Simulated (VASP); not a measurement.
# ZnCd3 (Fm-3m) in VASP: single point with PBE

Aim: the single point of ZnCd3 with PBE.

All numbers are computed with VASP 6.6.1; they aren't measurements. Logs are shortened: lines on timing, memory, paths and dates and some standing lists are left out, and cuts for length are marked.

**1. The cell of the first run**

It takes space group Fm-3m (No. 225, cubic). The conventional cell has a = 7.798 Å, b = 7.798 Å, c = 7.798 Å, α = 90.00°, β = 90.00°, γ = 90.00°. Zn (site symmetry m-3m) has 14 Cd at 3.38 to 3.90 Å within 4.4 Å. Cd (site symmetry -43m) has 4 Zn at 3.38 Å and 10 Cd at 3.38 to 3.90 Å within 4.4 Å. Cd (site symmetry m-3m) has 8 Cd at 3.38 Å and 6 Zn at 3.90 Å within 4.4 Å.

**2. Single point, PBE (Hg replaced by Cd, lengths x 1.042, strained)**

Contents of INCAR:

```
ALGO = Normal ; EDIFF = 1E-6
ENCUT = 520 ; GGA = PE
ISIF = 2 ; ISMEAR = 0
LASPH = T ; LCHARG = T
LELF = T ; LREAL = F
LVHAR = T ; LWAVE = F
NBANDS = 32 ; NELM = 100
PREC = Accurate ; SIGMA = 0.1
```

Contents of KPOINTS:

```
k-points
0
Gamma
  4 4 4
```

Contents of POSCAR:

```
ZnCd3
1.0
    0.0000000000      3.8991895606      3.8991895606
    3.8991895606      0.0000000000      3.8991895606
    3.8991895606      3.8991895606      0.0000000000
Zn Cd
1 3
Direct
    0.0000000000      0.0000000000      0.0000000000
    0.2500000000      0.2500000000      0.2500000000
    0.7500000000      0.7500000000      0.7500000000
    0.5000000000      0.5000000000      0.5000000000
```

Potentials or basis: VASP PAW PBE potentials, release 64 (Zn, Cd).

Run with:

```console
$ cat potpaw_PBE.64/Zn/POTCAR potpaw_PBE.64/Cd/POTCAR > POTCAR
$ mpirun -np 1 vasp_std > vasp.out
```

OUTCAR:

```text
EDIFF = 1E-6
   ENCUT = 520
   GGA = PE
   ISIF = 2
   ISMEAR = 0
   LASPH = T
   LREAL = F
   NELM = 100
   PREC = Accurate

 ion  position               nearest neighbor table
   1  0.000  0.000  0.000-   3 3.38   3 3.38   3 3.38   2 3.38   3 3.38   2 3.38   2 3.38   2 3.38

   2  0.250  0.250  0.250-   1 3.38   1 3.38   1 3.38   1 3.38   4 3.38   4 3.38   4 3.38   4 3.38

   3  0.750  0.750  0.750-   4 3.38   4 3.38   4 3.38   1 3.38   4 3.38   1 3.38   1 3.38   1 3.38

   4  0.500  0.500  0.500-   2 3.38   2 3.38   2 3.38   2 3.38   3 3.38   3 3.38   3 3.38   3 3.38

  LATTYP: Found a face centered cubic cell.
 ALAT       =     7.7983791212

  Lattice vectors:

 A1 = (   0.0000000000,   3.8991895606,   3.8991895606)
 A2 = (   3.8991895606,   0.0000000000,   3.8991895606)
 A3 = (   3.8991895606,   3.8991895606,   0.0000000000)

Analysis of symmetry for initial positions (statically):
=====================================================================
 Subroutine PRICEL returns:
 Original cell was already a primitive cell.

 Routine SETGRP: Setting up the symmetry group for a
 face centered cubic supercell.

 Subroutine GETGRP returns: Found 48 space group operations
 (whereof 48 operations were pure point group operations)
 out of a pool of 48 trial point group operations.

The static configuration has the point symmetry O_h .

Analysis of symmetry for dynamics (positions and initial velocities):
=====================================================================
 Subroutine PRICEL returns:
 Original cell was already a primitive cell.

 Routine SETGRP: Setting up the symmetry group for a
 face centered cubic supercell.

 Subroutine GETGRP returns: Found 48 space group operations
 (whereof 48 operations were pure point group operations)
 out of a pool of 48 trial point group operations.

The dynamic configuration has the point symmetry O_h .

 Subroutine INISYM returns: Found 48 space group operations
 (whereof 48 operations are pure point group operations),
 and found     1 'primitive' translations

----------------------------------------------------------------------------------------

                                     Primitive cell

[... 72 lines left out ...]
   LNONCOLLINEAR =      F non collinear calculations
   LSORBIT =      F    spin-orbit coupling
   LASPH  =      T    aspherical Exc in radial PAW
   ENCUT  =  520.0 eV  38.22 Ry    6.18 a.u.  10.25 10.25 10.25*2*pi/ulx,y,z
   NELM   =    100;   NELMIN=  2; NELMDL= -5     # of ELM steps
   EDIFF  = 0.1E-05   stopping-criterion for ELM
   LREAL  =      F    real-space projection
   EDIFFG = 0.1E-04   stopping-criterion for IOM
   NSW    =      0    number of steps for IOM
   IBRION =     -1    ionic relax: 0-MD 1-quasi-New 2-CG
   NFREE  =      0    steps in history (QN), initial steepest desc. (CG)
   ISIF   =      2    stress and relaxation
   ISYM   =      2    0-nonsym 1-usesym 2-fastsym
   POTIM  = 0.5000    time-step for ionic-motion
   TEBEG  =    0.0;   TEEND  =   0.0 temperature during run
   PSTRESS=    0.0 pullay stress
   NELECT =      48.0000    total number of electrons
   NUPDOWN=      -1.0000    fix difference up-down
   EMIN   =  10.00;   EMAX   =-10.00  energy-range for DOS
   EFERMI =   0.00;   METHOD = LEGACY
   ISMEAR =     0;   SIGMA  =   0.10  broadening in eV -4-tet -1-fermi 0-gaus
   EFERMI_NEDOS =   21; number of points for ismear=-14 and -15
   IALGO  =     38    algorithm
   IMIX   =      4    mixing-type and parameters
     AMIX     =   0.40;   BMIX     =  1.00
     AMIX_MAG =   1.60;   BMIX_MAG =  1.00
  volume/ion in A,a.u.               =      29.64       200.03
  Fermi-wavevector in a.u.,A,eV,Ry     =   1.211075  2.288599 19.955688  1.466702
  Thomas-Fermi vector in A             =   2.346601
   LORBIT       =      0    0 simple, 1 ext, 2 COOP (PROOUT), +10 PAW based schemes
   GGA     = PE    functional components
   LHFCALC =     F    Hartree Fock is set to
   AEXX    =    0.0000 exact exchange contribution
   IVDW    =     0    specifies the selected vdW correction
   LEPSILON=     F    determine dielectric tensor
   LRPA    =     F    only Hartree local field effects (RPA)
 non-spin polarized calculation
 Gauss-broadening in eV      SIGMA  =   0.10
  energy-cutoff  :      520.00
  volume of cell :      118.56
 maximum number of plane-waves:      3250
 NGX is ok and might be reduce to    42
   NGX = 21   NGY = 21   NGZ = 21

 number of electron      47.9999985 magnetization

 Free energy of the ion-electron system (eV)
  ---------------------------------------------------
  ext. energy  EPLUGINS =         0.00000000
  ---------------------------------------------------
  free energy    TOTEN  =        -2.07649540 eV

  energy without entropy =       -2.03796595  energy(sigma->0) =       -2.05723067

 E-fermi :   0.3621     XC(G=0):  -9.1944

 val. band max:        0.3599501644   @ k =   0.0000   0.0000   0.0000
 cond. band min:       0.5674539721   @ k =   0.2500   0.2500   0.0000
 fundamental gap:      0.2075038077
 Fermi energy:         0.3620751194

 k-point     1 :       0.0000    0.0000    0.0000
  band No.  band energies     occupation
      1      -7.9533      2.00000
      2      -7.9533      2.00000
      3      -7.8657      2.00000
      4      -7.8657      2.00000
      5      -7.8657      2.00000
      6      -7.7683      2.00000
[... 269 lines left out ...]
     31       7.5278      0.00000
     32       7.7259      0.00000

------------------------ aborting loop because EDIFF is reached ----------------------------------------

  FORCE on cell =-STRESS in cart. coord.  units (eV):
  Direction    XX          YY          ZZ          XY          YZ          ZX
  --------------------------------------------------------------------------------------
  -------------------------------------------------------------------------------------
  Total       -2.8497589     -2.8497589     -2.8497589      0.0000000      0.0000000      0.0000000
  in kB      -38.5093033    -38.5093033    -38.5093033      0.0000000      0.0000000      0.0000000
  external PRESSURE =     -38.5093033 kB  Pullay stress =       0.0000000 kB

 VOLUME and BASIS-vectors are now :
 -----------------------------------------------------------------------------
  energy-cutoff  :      520.00
  volume of cell :      118.56
      direct lattice vectors                 reciprocal lattice vectors
     0.000000000  3.899189561  3.899189561    -0.128231775  0.128231775  0.128231775
     3.899189561  0.000000000  3.899189561     0.128231775 -0.128231775  0.128231775
     3.899189561  3.899189561  0.000000000     0.128231775  0.128231775 -0.128231775

 POSITION                                       TOTAL-FORCE (eV/Angst)
 -----------------------------------------------------------------------------------
      0.00000      0.00000      0.00000         0.000000      0.000000      0.000000
      1.94959      1.94959      1.94959         0.000000     -0.000000      0.000000
      5.84878      5.84878      5.84878        -0.000000      0.000000     -0.000000
      3.89919      3.89919      3.89919         0.000000      0.000000     -0.000000
 -----------------------------------------------------------------------------------
    total drift:                               -0.000000     -0.000000      0.000000

  FREE ENERGIE OF THE ION-ELECTRON SYSTEM (eV)
  ---------------------------------------------------
  free  energy   TOTEN  =        -2.0764953981 eV

  energy  without entropy=       -2.0379659501  energy(sigma->0) =       -2.05723067
```

Wall time 30 s (1 thread of AMD EPYC 7R43 (Zen 3), shared host); peak memory 0.22 GiB.

Results:

| Quantity | Value |
| --- | --- |
| Free energy | -2.0765 eV |
| Pressure | -3.9 GPa |
| Band gap on the k mesh | zero (band 24 reaches 2.81 eV, above the bottom of band 25 at -0.27 eV) |

Levels at points of the mesh, in eV from the Fermi level:
```tsv
k point	band 20	band 21	band 22	band 23	band 24	band 25	band 26	band 27	band 28	band 29
(0.00, 0.00, 0.00)	-6.32	-6.32	0.00	0.58	2.45	2.45	2.45	2.48	2.48	2.48
(0.50, 0.00, 0.00)	-6.32	-4.33	-4.27	0.00	0.45	1.61	1.61	1.67	1.67	5.36
(0.50, 0.50, 0.00)	-6.32	-3.71	-3.58	-1.22	-0.98	-0.63	-0.63	6.45	6.45	6.50
```

Caveat: the cell differs from its parent crystal (Hg replaced by Cd, lengths x 1.042, strained).
